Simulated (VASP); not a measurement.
# Sr3Hg (Pm-3m) in VASP: notebook, part 2 of 2

VASP 6.6.1.

### 4 Single point, PBEsol

This run uses another cell than the first one, of 39.79 Å³/atom, 1.056 times its volume.

Input file INCAR:

```
PREC = Accurate
ENCUT = 520
EDIFF = 1E-6
ISMEAR = 1
SIGMA = 0.1
LREAL = False
LASPH = True
NELM = 80
ALGO = Normal
ISIF = 2
LWAVE = False
LCHARG = False
GGA = PS
NBANDS = 29
```

Input file KPOINTS:

```
regular mesh
0
Gamma
  4 4 4
```

Input file POSCAR:

```
Sr3Hg
1.0
    5.4195412671      0.0000000000      0.0000000000
    0.0000000000      5.4195412671      0.0000000000
    0.0000000000      0.0000000000      5.4195412671
Sr Hg
3 1
Direct
    0.5000000000      0.5000000000      0.0000000000
    0.5000000000      0.0000000000      0.5000000000
    0.0000000000      0.5000000000      0.5000000000
    0.0000000000      0.0000000000      0.0000000000
```

Potentials or basis: VASP PAW PBE potentials, release 64 (Sr_sv, Hg).

Run with:

```bash
$ cat potpaw_PBE.64/Sr_sv/POTCAR potpaw_PBE.64/Hg/POTCAR > POTCAR
$ mpirun -np 1 vasp_std > vasp.out
```

OUTCAR:

```text
PREC = Accurate
   ENCUT = 520
   EDIFF = 1E-6
   ISMEAR = 1
   LREAL = False
   LASPH = True
   NELM = 80
   ISIF = 2
   GGA = PS

 ion  position               nearest neighbor table
   1  0.500  0.500  0.000-   2 3.83   3 3.83   4 3.83   2 3.83   3 3.83   2 3.83   4 3.83   2 3.83
                             3 3.83   4 3.83   3 3.83   4 3.83
   2  0.500  0.000  0.500-   1 3.83   3 3.83   4 3.83   1 3.83   4 3.83   1 3.83   3 3.83   1 3.83
                             3 3.83   4 3.83   4 3.83   3 3.83
   3  0.000  0.500  0.500-   1 3.83   2 3.83   4 3.83   1 3.83   4 3.83   2 3.83   4 3.83   4 3.83
[... 508 lines left out ...]
  -------------------------------------------------------------------------------------
  Total       -0.6290013     -0.6290013     -0.6290013      0.0000000      0.0000000     -0.0000000
  in kB       -6.3310320     -6.3310320     -6.3310320      0.0000000      0.0000000     -0.0000000
  external PRESSURE =      -6.3310320 kB  Pullay stress =       0.0000000 kB

 VOLUME and BASIS-vectors are now :
 -----------------------------------------------------------------------------
  energy-cutoff  :      520.00
  volume of cell :      159.18
      direct lattice vectors                 reciprocal lattice vectors
     5.419541267  0.000000000  0.000000000     0.184517462  0.000000000  0.000000000
     0.000000000  5.419541267  0.000000000     0.000000000  0.184517462  0.000000000
     0.000000000  0.000000000  5.419541267     0.000000000  0.000000000  0.184517462

 POSITION                                       TOTAL-FORCE (eV/Angst)
 -----------------------------------------------------------------------------------
      2.70977      2.70977      0.00000         0.000000      0.000000      0.000000
      2.70977      0.00000      2.70977         0.000000      0.000000      0.000000
      0.00000      2.70977      2.70977         0.000000      0.000000      0.000000
      0.00000      0.00000      0.00000         0.000000      0.000000      0.000000
 -----------------------------------------------------------------------------------
    total drift:                                0.000000     -0.000000     -0.000000

  FREE ENERGIE OF THE ION-ELECTRON SYSTEM (eV)
  ---------------------------------------------------
  free  energy   TOTEN  =        -6.6415938975 eV

  energy  without entropy=       -6.6323146013  energy(sigma->0) =       -6.63850080
```

OSZICAR:

```text
N       E                     dE             d eps       ncg     rms          rms(c)
DAV:   1     0.279391378819E+03    0.27939E+03   -0.19987E+04   580   0.129E+03
DAV:   2     0.152164975935E+02   -0.26417E+03   -0.25744E+03   635   0.316E+02
DAV:   3    -0.613736153176E+01   -0.21354E+02   -0.21099E+02   926   0.677E+01
DAV:   4    -0.698619947514E+01   -0.84884E+00   -0.84670E+00   824   0.114E+01
DAV:   5    -0.701249694873E+01   -0.26297E-01   -0.26292E-01   851   0.173E+00    0.259E+01
DAV:   6    -0.666133277226E+01    0.35116E+00   -0.11427E+00   670   0.502E+00    0.139E+01
DAV:   7    -0.664971093017E+01    0.11622E-01   -0.21926E-01   820   0.185E+00    0.287E+00
DAV:   8    -0.664153038008E+01    0.81806E-02   -0.37355E-02   769   0.725E-01    0.574E-01
DAV:   9    -0.664143964517E+01    0.90735E-04   -0.29457E-03   819   0.240E-01    0.194E-01
DAV:  10    -0.664157220862E+01   -0.13256E-03   -0.31639E-04   899   0.733E-02    0.511E-02
DAV:  11    -0.664159359988E+01   -0.21391E-04   -0.38163E-05   731   0.338E-02    0.164E-02
DAV:  12    -0.664159389754E+01   -0.29766E-06   -0.50353E-06   539   0.101E-02
   1 F= -.66415939E+01 E0= -.66385008E+01  d E =-.927930E-02
```

Wall time 42 s (1 thread of Intel Xeon Platinum 8375C at 2.90GHz (Ice Lake), shared host); peak memory 0.25 GiB.

What came out:

```
Free energy            : -6.6416 eV
Pressure               : -0.6 GPa
Band gap on the k mesh : zero (band 21 reaches 2.62 eV, above the bottom of band 22 at 2.09 eV)
```

Caveat: the PAW data sets were made with another functional, which shifts forces and pressure a little; spin-orbit coupling is left out, which moves the levels of the heavy elements.

### 5 Single point, PBEsol

This run uses another cell than the first one, of 40.84 Å³/atom, 1.083 times its volume.

Input file INCAR:

```
SYSTEM = Sr3Hg
PREC     = Accurate       ! precision mode
ENCUT    = 520            ! plane-wave cutoff, eV
EDIFF    = 1E-6           ! SCF threshold, eV
ISMEAR   = 1              ! smearing method
SIGMA    = 0.1            ! smearing width, eV
LREAL    = .False.        ! projectors in reciprocal space
LASPH    = .True.         ! aspherical terms in the spheres
NELM     = 60             ! most SCF steps
ALGO     = Normal         ! electronic algorithm
ISIF     = 2              ! what is computed and relaxed
LWAVE    = .False.        ! write WAVECAR
LCHARG   = .False.        ! write CHGCAR
GGA      = PS             ! functional
NBANDS   = 29             ! bands
```

Input file KPOINTS:

```
Automatic mesh
0
Gamma
  4 4 4
  0 0 0
```

Input file POSCAR:

```
Sr3Hg
1.0
    5.4666700785      0.0000000000      0.0000000000
    0.0000000000      5.4666700785      0.0000000000
    0.0000000000      0.0000000000      5.4666700785
Sr Hg
3 1
Direct
    0.5000000000      0.5000000000      0.0000000000
    0.5000000000      0.0000000000      0.5000000000
    0.0000000000      0.5000000000      0.5000000000
    0.0000000000      0.0000000000      0.0000000000
```

Potentials or basis: VASP PAW PBE potentials, release 64 (Sr_sv, Hg).

Run with:

```bash
$ cat potpaw_PBE.64/Sr_sv/POTCAR potpaw_PBE.64/Hg/POTCAR > POTCAR
$ mpirun -np 1 vasp_std > vasp.out
```

OUTCAR:

```text
SYSTEM = Sr3Hg
   PREC = Accurate
   ENCUT = 520
   EDIFF = 1E-6
   ISMEAR = 1
   LREAL = .False.
   LASPH = .True.
   NELM = 60
   ISIF = 2
   GGA = PS

 ion  position               nearest neighbor table
   1  0.500  0.500  0.000-   2 3.87   3 3.87   4 3.87   2 3.87   3 3.87   2 3.87   4 3.87   2 3.87
                             3 3.87   4 3.87   3 3.87   4 3.87
   2  0.500  0.000  0.500-   1 3.87   3 3.87   4 3.87   1 3.87   4 3.87   1 3.87   3 3.87   1 3.87
                             3 3.87   4 3.87   4 3.87   3 3.87
   3  0.000  0.500  0.500-   1 3.87   2 3.87   4 3.87   1 3.87   4 3.87   2 3.87   4 3.87   4 3.87
                             1 3.87   2 3.87   1 3.87   2 3.87
   4  0.000  0.000  0.000-   1 3.87   2 3.87   3 3.87   2 3.87   3 3.87   1 3.87   3 3.87   3 3.87
[... 508 lines left out ...]
  Total       -1.0279900     -1.0279900     -1.0279900      0.0000000     -0.0000000     -0.0000000
  in kB      -10.0816332    -10.0816332    -10.0816332      0.0000000     -0.0000000     -0.0000000
  external PRESSURE =     -10.0816332 kB  Pullay stress =       0.0000000 kB

 VOLUME and BASIS-vectors are now :
 -----------------------------------------------------------------------------
  energy-cutoff  :      520.00
  volume of cell :      163.37
      direct lattice vectors                 reciprocal lattice vectors
     5.466670078  0.000000000  0.000000000     0.182926715  0.000000000  0.000000000
     0.000000000  5.466670078  0.000000000     0.000000000  0.182926715  0.000000000
     0.000000000  0.000000000  5.466670078     0.000000000  0.000000000  0.182926715

 POSITION                                       TOTAL-FORCE (eV/Angst)
 -----------------------------------------------------------------------------------
      2.73334      2.73334      0.00000         0.000000      0.000000      0.000000
      2.73334      0.00000      2.73334         0.000000      0.000000      0.000000
      0.00000      2.73334      2.73334         0.000000      0.000000      0.000000
      0.00000      0.00000      0.00000         0.000000      0.000000      0.000000
 -----------------------------------------------------------------------------------
    total drift:                                0.000000     -0.000000     -0.000000

  FREE ENERGIE OF THE ION-ELECTRON SYSTEM (eV)
  ---------------------------------------------------
  free  energy   TOTEN  =        -6.6204982647 eV

  energy  without entropy=       -6.6097523833  energy(sigma->0) =       -6.61691630
```

stdout:

```text
POSCAR found type information on POSCAR SrHg
 POSCAR found :  2 types and       4 ions
 scaLAPACK will be used
 -----------------------------------------------------------------------------
|                                                                             |
|                                                                             |
|     You enforced a specific xc type in the INCAR file but a different       |
|     I HOPE YOU KNOW WHAT YOU ARE DOING!                                     |
|                                                                             |
 -----------------------------------------------------------------------------

 LDA part: xc-table for (Slater+PW92), standard interpolation
 POSCAR, INCAR and KPOINTS ok, starting setup
 FFT: planning ... GRIDC
 FFT: planning ... GRID_SOFT
 FFT: planning ... GRID
 WAVECAR not read
 entering main loop
```

It took 46 s on 1 thread of Intel Xeon Platinum 8375C at 2.90GHz (Ice Lake), shared host; peak memory 0.26 GiB.

What came out:

* Free energy: -6.6205 eV
* Pressure: -1.0 GPa
* Band gap on the k mesh: zero (band 21 reaches 2.52 eV, above the bottom of band 22 at 1.97 eV)

Levels at points of the mesh, in eV from the Fermi level:
| k point | band 17 | band 18 | band 19 | band 20 | band 21 | band 22 | band 23 | band 24 | band 25 | band 26 |
| --- | --- | --- | --- | --- | --- | --- | --- | --- | --- | --- |
| (0.00, 0.00, 0.00) | -6.74 | -5.44 | -1.87 | 0.29 | 0.29 | 0.81 | 0.81 | 0.81 | 1.07 | 1.07 |
| (0.50, 0.00, 0.00) | -6.70 | -4.70 | -2.63 | -0.33 | 0.22 | 0.22 | 1.07 | 1.38 | 1.46 | 1.72 |
| (0.50, 0.50, 0.00) | -6.67 | -4.37 | -1.55 | -1.55 | -0.74 | 0.15 | 1.06 | 1.26 | 1.26 | 2.06 |
| (0.50, 0.50, 0.50) | -6.68 | -4.44 | -0.55 | -0.55 | -0.55 | -0.11 | -0.11 | -0.11 | 0.72 | 2.47 |

Caveat: the PAW data sets were made with another functional, which shifts forces and pressure a little; spin-orbit coupling is left out, which moves the levels of the heavy elements.

### 6 Summary

```csv
cell,gap on the mesh (eV),pressure (GPa)
"a = 5.323 Å, 4 atoms",none,0.3
"a = 5.372 Å, 4 atoms",none,-0.2
"a = 5.420 Å, 4 atoms",none,-0.6
"a = 5.467 Å, 4 atoms",none,-1.0
```

Alike in all rows: task single point; level PBEsol; potentials or basis VASP PAW PBE potentials, release 64 (Sr_sv, Hg); no spin polarisation; k mesh 4 × 4 × 4; cutoff (eV) 520; smearing methfessel-paxton 0.1 eV.

Caveats: the PAW data sets were made with another functional, which shifts forces and pressure a little; spin-orbit coupling is left out, which moves the levels of the heavy elements.

Total energies depend on the potentials used, so only differences within one code and one set of settings carry meaning.
